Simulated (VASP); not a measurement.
# BiSb (R3m) in VASP: notebook

The runs below take BiSb through single point, with r2SCAN.

Everything below comes from runs of VASP 6.6.1. Logs are shortened: lines on timing, memory, paths and dates and some standing lists are left out, and cuts for length are marked.

## (1) The cell of the first run

Symmetry: R3m, No. 160, trigonal system. Conventional cell: a = 4.453 Å, b = 4.453 Å, c = 11.568 Å, α = 90.00°, β = 90.00°, γ = 120.00°. Sb (site symmetry 3m) has 6 Bi at 2.98 to 3.48 Å within 3.9 Å. Within 3.9 Å of Bi (site symmetry 3m) lie 6 Sb at 2.98 to 3.48 Å.

## (2) Single point, r2SCAN (strain +0.000 along x and y, -0.030 along z)

The input, POSCAR:

```
BiSb
1.0
    2.2262956380      1.2853523859      3.8558950829
   -2.2262956380      1.2853523859      3.8558950829
    0.0000000000     -2.5707047717      3.8558950829
Sb Bi
1 1
Direct
    0.7680311600      0.7680311600      0.7680311600
    0.2319674900      0.2319674900      0.2319674900
```

The input, INCAR.step1:

```
SYSTEM = BiSb
PREC = Accurate ; ENCUT = 520
ISMEAR = 0 ; SIGMA = 0.03
LREAL = .FALSE. ; LASPH = .TRUE.
NELM = 60 ; NBANDS = 17
GGA = PE ; ALGO = Normal
EDIFF = 1E-4 ; LWAVE = .TRUE.
LCHARG = .FALSE.
```

The input, INCAR.step2:

```
SYSTEM = BiSb
PREC = Accurate ; ENCUT = 520
EDIFF = 1E-7 ; ISMEAR = 0
SIGMA = 0.03 ; LREAL = .FALSE.
LASPH = .TRUE. ; NELM = 60
ALGO = Normal ; ISIF = 2
LWAVE = .FALSE. ; LCHARG = .FALSE.
METAGGA = R2SCAN ; LMIXTAU = .TRUE.
NBANDS = 17 ; ISTART = 1
```

The input, KPOINTS:

```
Automatic mesh
0
G
  9 9 9
  0 0 0
```

Potentials or basis: VASP PAW PBE potentials, release 64 (Sb, Bi_d).

Run with:

```bash
cat potpaw_PBE.64/Sb/POTCAR potpaw_PBE.64/Bi_d/POTCAR > POTCAR
cp INCAR.step1 INCAR
mpirun -np 1 vasp_std > vasp.out
cp INCAR.step2 INCAR
mpirun -np 1 vasp_std > vasp.out
```

OUTCAR:

```text
SYSTEM = BiSb
   PREC = Accurate
   ENCUT = 520
   EDIFF = 1E-7
   ISMEAR = 0
   LREAL = .FALSE.
   LASPH = .TRUE.
   NELM = 60
   ISIF = 2
   METAGGA = R2SCAN
   ISTART = 1

 ion  position               nearest neighbor table
   1  0.768  0.768  0.768-   2 2.98   2 2.98   2 2.98   2 3.48   2 3.48   2 3.48
   2  0.232  0.232  0.232-   1 2.98   1 2.98   1 2.98   1 3.48   1 3.48   1 3.48

  LATTYP: Found a trigonal (rhomboedric) cell.
 ALAT       =     4.6342690809
 COS(alpha) =     0.5384346773

  Lattice vectors:

 A1 = (   2.2262956380,   1.2853523859,   3.8558950829)
 A2 = (  -2.2262956380,   1.2853523859,   3.8558950829)
 A3 = (   0.0000000000,  -2.5707047717,   3.8558950829)

Analysis of symmetry for initial positions (statically):
=====================================================================
 Subroutine PRICEL returns:
 Original cell was already a primitive cell.

 Routine SETGRP: Setting up the symmetry group for a
 trigonal (rhombohedral) supercell.

 Subroutine GETGRP returns: Found  6 space group operations
 (whereof  6 operations were pure point group operations)
 out of a pool of 12 trial point group operations.

The static configuration has the point symmetry C_3v.

Analysis of symmetry for dynamics (positions and initial velocities):
=====================================================================
 Subroutine PRICEL returns:
 Original cell was already a primitive cell.

 Routine SETGRP: Setting up the symmetry group for a
 trigonal (rhombohedral) supercell.

 Subroutine GETGRP returns: Found  6 space group operations
 (whereof  6 operations were pure point group operations)
 out of a pool of 12 trial point group operations.

The dynamic configuration has the point symmetry C_3v.

 Subroutine INISYM returns: Found  6 space group operations
 (whereof  6 operations are pure point group operations),
 and found     1 'primitive' translations

----------------------------------------------------------------------------------------

                                     Primitive cell

  volume of cell :      66.2036

  direct lattice vectors                    reciprocal lattice vectors
     2.226295638  1.285352386  3.855895083     0.224588321  0.129666128  0.086447719
    -2.226295638  1.285352386  3.855895083    -0.224588321  0.129666128  0.086447719
     0.000000000 -2.570704772  3.855895083     0.000000000 -0.259332255  0.086447719

  length of vectors
     4.634269081  4.634269081  4.634269081     0.273361348  0.273361348  0.273361348

  position of ions in fractional coordinates (direct lattice)
     0.768031160  0.768031160  0.768031160
     0.231967490  0.231967490  0.231967490

  ion indices of the primitive-cell ions
   primitive index   ion index
                 1           1
                 2           2

----------------------------------------------------------------------------------------

 KPOINTS: Automatic mesh

Automatic generation of k-mesh.
 Grid dimensions read from file:
 generate k-points for:    9    9    9

 Generating k-lattice:

  Cartesian coordinates                     Fractional coordinates (reciprocal lattice)
     0.024954258  0.014407348  0.009605302     0.111111111 -0.000000000  0.000000000
    -0.024954258  0.014407348  0.009605302    -0.000000000  0.111111111  0.000000000
     0.000000000 -0.028814695  0.009605302     0.000000000  0.000000000  0.111111111

  Length of vectors
     0.030373483  0.030373483  0.030373483

  Shift w.r.t. Gamma in fractional coordinates (k-lattice)
     0.000000000  0.000000000  0.000000000

 Subroutine IBZKPT returns following result:
 ===========================================

 Found     85 irreducible k-points:

 Following reciprocal coordinates:
            Coordinates               Weight
  0.000000  0.000000  0.000000      1.000000
  0.111111 -0.000000  0.000000      6.000000
  0.222222 -0.000000  0.000000      6.000000
  0.333333 -0.000000 -0.000000      6.000000
  0.444444 -0.000000  0.000000      6.000000
  0.111111  0.111111  0.000000      6.000000
[... 16 lines left out ...]
 -0.333333  0.333333  0.000000      6.000000
  0.444444  0.444444  0.000000      6.000000
 [... further k-points ...]
   k-points           NKPTS =     85   k-points in BZ     NKDIM =     85   number of bands    NBANDS=     17
   number of dos      NEDOS =    301   number of ions     NIONS =      2
   total plane-waves  NPLWV =  46656
   dimension x,y,z NGX =    36 NGY =   36 NGZ =   36
   dimension x,y,z NGXF=    72 NGYF=   72 NGZF=   72
   ions per type =               1   1
   NGX,Y,Z   is equivalent  to a cutoff of  12.91, 12.91, 12.91 a.u.
   NGXF,Y,Z  is equivalent  to a cutoff of  25.83, 25.83, 25.83 a.u.
 SYSTEM =  BiSb
   PREC   = accura    normal or accurate (medium, high low for compatibility)
   ISTART =      1    job   : 0-new  1-cont  2-samecut
   ICHARG =      0    charge: 1-file 2-atom 10-const
   ISPIN  =      1    spin polarized calculation?
   LNONCOLLINEAR =      F non collinear calculations
   LSORBIT =      F    spin-orbit coupling
   LASPH  =      T    aspherical Exc in radial PAW
   ENCUT  =  520.0 eV  38.22 Ry    6.18 a.u.   8.62  8.62  8.62*2*pi/ulx,y,z
   NELM   =     60;   NELMIN=  2; NELMDL=  0     # of ELM steps
   EDIFF  = 0.1E-06   stopping-criterion for ELM
   LREAL  =      F    real-space projection
   EDIFFG = 0.1E-05   stopping-criterion for IOM
   NSW    =      0    number of steps for IOM
   IBRION =     -1    ionic relax: 0-MD 1-quasi-New 2-CG
   NFREE  =      0    steps in history (QN), initial steepest desc. (CG)
   ISIF   =      2    stress and relaxation
   ISYM   =      2    0-nonsym 1-usesym 2-fastsym
   POTIM  = 0.5000    time-step for ionic-motion
   TEBEG  =    0.0;   TEEND  =   0.0 temperature during run
   PSTRESS=    0.0 pullay stress
   NELECT =      20.0000    total number of electrons
   NUPDOWN=      -1.0000    fix difference up-down
   EMIN   =  10.00;   EMAX   =-10.00  energy-range for DOS
   EFERMI =   0.00;   METHOD = LEGACY
   ISMEAR =     0;   SIGMA  =   0.03  broadening in eV -4-tet -1-fermi 0-gaus
   EFERMI_NEDOS =   21; number of points for ismear=-14 and -15
   IALGO  =     38    algorithm
   IMIX   =      4    mixing-type and parameters
     AMIX     =   0.40;   BMIX     =  1.00
     AMIX_MAG =   1.60;   BMIX_MAG =  1.00
  volume/ion in A,a.u.               =      33.10       223.38
  Fermi-wavevector in a.u.,A,eV,Ry     =   1.098477  2.075821 16.417495  1.206652
  Thomas-Fermi vector in A             =   2.234855
   LORBIT       =      0    0 simple, 1 ext, 2 COOP (PROOUT), +10 PAW based schemes
   METAGGA = R2SCAN    functional components
   LHFCALC =     F    Hartree Fock is set to
   AEXX    =    0.0000 exact exchange contribution
   IVDW    =     0    specifies the selected vdW correction
   LEPSILON=     F    determine dielectric tensor
   LRPA    =     F    only Hartree local field effects (RPA)
 non-spin polarized calculation
 Gauss-broadening in eV      SIGMA  =   0.03
  energy-cutoff  :      520.00
  volume of cell :       66.20
 maximum number of plane-waves:      1799
   NGX = 17   NGY = 17   NGZ = 17

 number of electron      20.0000000 magnetization

 Free energy of the ion-electron system (eV)
  ---------------------------------------------------
  ext. energy  EPLUGINS =         0.00000000
  ---------------------------------------------------
  free energy    TOTEN  =       -84.21699123 eV

  energy without entropy =      -84.21699123  energy(sigma->0) =      -84.21699123

 E-fermi :   6.4268     XC(G=0): -10.0384

 val. band max:        6.2917015650   @ k =   0.3333   0.1111   0.1111
 cond. band min:       6.7037388347   @ k =   0.4444  -0.0000   0.0000
 fundamental gap:      0.4120372697
 Fermi energy:         6.4267673974

 k-point     1 :       0.0000    0.0000    0.0000
  band No.  band energies     occupation
      1     -17.1604      2.00000
      2     -17.1604      2.00000
      3     -17.1378      2.00000
      4     -17.1378      2.00000
      5     -17.1352      2.00000
      6      -6.9676      2.00000
[... 9 lines left out ...]
     16      12.5844      0.00000
     17      13.5787      0.00000

 k-point     2 :       0.1111   -0.0000    0.0000
  band No.  band energies     occupation
      1     -17.1614      2.00000
      2     -17.1599      2.00000
      3     -17.1378      2.00000
      4     -17.1376      2.00000
      5     -17.1342      2.00000
      6      -6.8423      2.00000
[... 9 lines left out ...]
     16      12.4766      0.00000
     17      14.5355      0.00000

 k-point     3 :       0.2222   -0.0000    0.0000
  band No.  band energies     occupation
      1     -17.1640      2.00000
      2     -17.1590      2.00000
      3     -17.1377      2.00000
      4     -17.1365      2.00000
      5     -17.1314      2.00000
      6      -6.4747      2.00000
[... 9 lines left out ...]
     16      13.0373      0.00000
     17      16.3381      0.00000

 k-point     4 :       0.3333   -0.0000   -0.0000
  band No.  band energies     occupation
      1     -17.1671      2.00000
      2     -17.1589      2.00000
      3     -17.1376      2.00000
      4     -17.1345      2.00000
      5     -17.1282      2.00000
      6      -5.9023      2.00000
[... 9 lines left out ...]
     16      14.1381      0.00000
     17      17.5986      0.00000
[... 343 lines left out ...]
      1     -17.1731      2.00000
      2     -17.1562      2.00000
      3     -17.1393      2.00000
      4     -17.1304      2.00000
      5     -17.1235      2.00000
      6      -4.9228      2.00000
[... 9 lines left out ...]
     16      15.9424      0.00000
     17      17.8825      0.00000

 k-point    23 :      -0.3333    0.3333    0.0000
  band No.  band energies     occupation
      1     -17.1704      2.00000
      2     -17.1587      2.00000
      3     -17.1364      2.00000
      4     -17.1328      2.00000
      5     -17.1245      2.00000
      6      -4.8160      2.00000
[... 9 lines left out ...]
     16      15.0547      0.00000
     17      17.0352      0.00000

 k-point    24 :       0.4444    0.4444    0.0000
  band No.  band energies     occupation
      1     -17.1771      2.00000
      2     -17.1525      2.00000
      3     -17.1427      2.00000
      4     -17.1278      2.00000
      5     -17.1225      2.00000
      6      -5.1353      2.00000
[... 9 lines left out ...]
     16      16.3471      0.00000
     17      17.7839      0.00000

 [... further k-points ...]

------------------------ aborting loop because EDIFF is reached ----------------------------------------

  FORCE on cell =-STRESS in cart. coord.  units (eV):
  Direction    XX          YY          ZZ          XY          YZ          ZX
  --------------------------------------------------------------------------------------
  -------------------------------------------------------------------------------------
  Total        0.4366793      0.4366793      0.7364443      0.0000000      0.0000000      0.0000000
  in kB       10.5679733     10.5679733     17.8225138      0.0000000      0.0000000      0.0000000
  external PRESSURE =      12.9861535 kB  Pullay stress =       0.0000000 kB

 VOLUME and BASIS-vectors are now :
 -----------------------------------------------------------------------------
  energy-cutoff  :      520.00
  volume of cell :       66.20
      direct lattice vectors                 reciprocal lattice vectors
     2.226295638  1.285352386  3.855895083     0.224588321  0.129666128  0.086447719
    -2.226295638  1.285352386  3.855895083    -0.224588321  0.129666128  0.086447719
     0.000000000 -2.570704772  3.855895083     0.000000000 -0.259332255  0.086447719

 POSITION                                       TOTAL-FORCE (eV/Angst)
 -----------------------------------------------------------------------------------
      0.00000      0.00000      8.88434         0.000000     -0.000000     -0.198689
      0.00000      0.00000      2.68333         0.000000      0.000000      0.198689
 -----------------------------------------------------------------------------------
    total drift:                               -0.000000     -0.000000      0.000104

  FREE ENERGIE OF THE ION-ELECTRON SYSTEM (eV)
  ---------------------------------------------------
  free  energy   TOTEN  =       -84.2169912332 eV

  energy  without entropy=      -84.2169912332  energy(sigma->0) =      -84.21699123
```

Run time: 13 min. Hardware: 1 thread of Oxide Virtual Turin-like, shared host; peak memory 0.25 GiB.

What came out:

```yaml
Free_energy: -84.2170 eV
Pressure: 1.3 GPa
Largest_force: 0.199 eV/Å
Band_gap_on_the_k_mesh: 0.41 eV (least direct gap 0.67 eV)
```

Forces in eV/Å, atoms in the order of the input:
```
Sb   0.000  0.000 -0.199
Bi   0.000  0.000  0.199
```

Caveat: the cell differs from its parent crystal (strain +0.000 along x and y, -0.030 along z); the PAW data sets were made with another functional, which shifts forces and pressure a little; spin-orbit coupling is left out, which moves the levels of the heavy elements. A k mesh can miss the band edges.

## (3) Single point, r2SCAN (strain +0.000 along x and y, +0.030 along z)

The input, POSCAR:

```
BiSb
1.0
    2.2262956380      1.2853523859      4.0944040571
   -2.2262956380      1.2853523859      4.0944040571
    0.0000000000     -2.5707047717      4.0944040571
Sb Bi
1 1
Direct
    0.7680311600      0.7680311600      0.7680311600
    0.2319674900      0.2319674900      0.2319674900
```

The input, INCAR.step1:

```
SYSTEM = BiSb
PREC = Accurate
ENCUT = 520
ISMEAR = 0
SIGMA = 0.03
LREAL = .FALSE.
LASPH = .TRUE.
NELM = 60
NBANDS = 17
GGA = PE
ALGO = Normal
EDIFF = 1E-4
LWAVE = .TRUE.
LCHARG = .FALSE.
```

The input, INCAR.step2:

```
SYSTEM = BiSb
PREC = Accurate
ENCUT = 520
EDIFF = 1E-6
ISMEAR = 0
SIGMA = 0.03
LREAL = .FALSE.
LASPH = .TRUE.
NELM = 60
ALGO = Normal
ISIF = 2
LWAVE = .FALSE.
LCHARG = .FALSE.
METAGGA = R2SCAN
LMIXTAU = .TRUE.
NBANDS = 17
ISTART = 1
```

KPOINTS is that of step 2.

Potentials or basis: VASP PAW PBE potentials, release 64 (Sb, Bi_d).

Run with:

```bash
cat potpaw_PBE.64/Sb/POTCAR potpaw_PBE.64/Bi_d/POTCAR > POTCAR
cp INCAR.step1 INCAR
mpirun -np 1 vasp_std > vasp.out
cp INCAR.step2 INCAR
mpirun -np 1 vasp_std > vasp.out
```

It took 9.8 min on 1 thread of Oxide Virtual Turin-like, shared host; peak memory 0.25 GiB.

It converged, with:

```yaml
Free_energy: -84.2170 eV
Pressure: -1.3 GPa
Largest_force: 0.254 eV/Å
Band_gap_on_the_k_mesh: 0.17 eV (least direct gap 0.67 eV)
```

Forces on the atoms (eV/Å):
```
Sb   0.000  0.000  0.254
Bi   0.000  0.000 -0.254
```

Stress tensor (GPa, compression positive):
```
-1.06  0.00  0.00
 0.00 -1.06  0.00
 0.00  0.00 -1.70
```

Levels at points of the mesh, in eV from the valence-band top:
| k point | band 7 | band 8 | band 9 | band 10 | band 11 | band 12 | band 13 | band 14 |
| --- | --- | --- | --- | --- | --- | --- | --- | --- |
| (0.00, 0.00, 0.00) | -6.48 | -1.99 | -1.35 | -1.35 | 2.23 | 2.80 | 2.80 | 5.97 |

Caveat: the cell differs from its parent crystal (strain +0.000 along x and y, +0.030 along z); the PAW data sets were made with another functional, which shifts forces and pressure a little; spin-orbit coupling is left out, which moves the levels of the heavy elements.

## (4) Single point, r2SCAN (strain +0.030 along x and y, -0.030 along z)

The input, POSCAR:

```
BiSb
1.0
    2.2930845071      1.3239129575      3.8558950829
   -2.2930845071      1.3239129575      3.8558950829
    0.0000000000     -2.6478259149      3.8558950829
Sb Bi
1 1
Direct
    0.7680311600      0.7680311600      0.7680311600
    0.2319674900      0.2319674900      0.2319674900
```

The input, INCAR.step1:

```
SYSTEM = BiSb
ALGO = Normal ; EDIFF = 1E-4
ENCUT = 520 ; GGA = PE
ISMEAR = 0 ; LASPH = .TRUE.
LCHARG = .FALSE. ; LREAL = .FALSE.
LWAVE = .TRUE. ; NBANDS = 17
NELM = 100 ; PREC = Accurate
SIGMA = 0.03
```

The input, INCAR.step2:

```
SYSTEM = BiSb
ALGO = Normal ; EDIFF = 1E-6
ENCUT = 520 ; ISIF = 2
ISMEAR = 0 ; ISTART = 1
LASPH = .TRUE. ; LCHARG = .TRUE.
LELF = .TRUE. ; LMIXTAU = .TRUE.
LREAL = .FALSE. ; LVHAR = .TRUE.
LWAVE = .FALSE. ; METAGGA = R2SCAN
NBANDS = 17 ; NELM = 100
PREC = Accurate ; SIGMA = 0.03
```

The input, KPOINTS:

```
k-points
0
G
  9 9 9
  0 0 0
```

Run with:

```bash
cat potpaw_PBE.64/Sb/POTCAR potpaw_PBE.64/Bi_d/POTCAR > POTCAR
cp INCAR.step1 INCAR
mpirun -np 1 vasp_std > vasp.out
cp INCAR.step2 INCAR
mpirun -np 1 vasp_std > vasp.out
```

It took 12 min on 1 thread of Oxide Virtual Turin-like, shared host; peak memory 0.25 GiB.

The run converged. Its results:

```yaml
Free_energy: -84.1958 eV
Pressure: -1.8 GPa
Largest_force: 0.039 eV/Å
Band_gap_on_the_k_mesh: 0.43 eV (least direct gap 0.64 eV)
```

Forces on the atoms (eV/Å):
```
Sb   0.000  0.000  0.039
Bi   0.000  0.000 -0.039
```

Stress tensor (GPa, compression positive):
```
-2.62  0.00  0.00
 0.00 -2.62  0.00
 0.00  0.00 -0.30
```

Levels at points of the mesh, in eV from the valence-band top:
```tsv
k point	band 6	band 7	band 8	band 9	band 10	band 11	band 12	band 13	band 14	band 15
(0.00, 0.00, 0.00)	-12.78	-6.11	-1.37	-1.37	-1.14	2.50	3.17	3.17	6.08	6.08
```

Caveat: the cell differs from its parent crystal (strain +0.030 along x and y, -0.030 along z); the PAW data sets were made with another functional, which shifts forces and pressure a little; spin-orbit coupling is left out, which moves the levels of the heavy elements. A k mesh can miss the band edges.

## (5) Summary

| cell | gap on the mesh (eV) | pressure (GPa) | largest force (eV/Å) |
| --- | --- | --- | --- |
| a = 4.634 Å, angles 57.4°, 2 atoms | 0.41 | 1.3 | 0.20 |
| a = 4.835 Å, angles 54.8°, 2 atoms | 0.17 | -1.3 | 0.25 |
| a = 4.677 Å, angles 58.7°, 2 atoms | 0.43 | -1.8 | 0.04 |

Alike in all rows: task single point; level r2SCAN; potentials or basis VASP PAW PBE potentials, release 64 (Sb, Bi_d); no spin polarisation; k mesh 9 × 9 × 9; cutoff (eV) 520; smearing gaussian 0.03 eV.

Caveats: the PAW data sets were made with another functional, which shifts forces and pressure a little; spin-orbit coupling is left out, which moves the levels of the heavy elements.

Absolute energies hang on the potentials; compare differences alone.
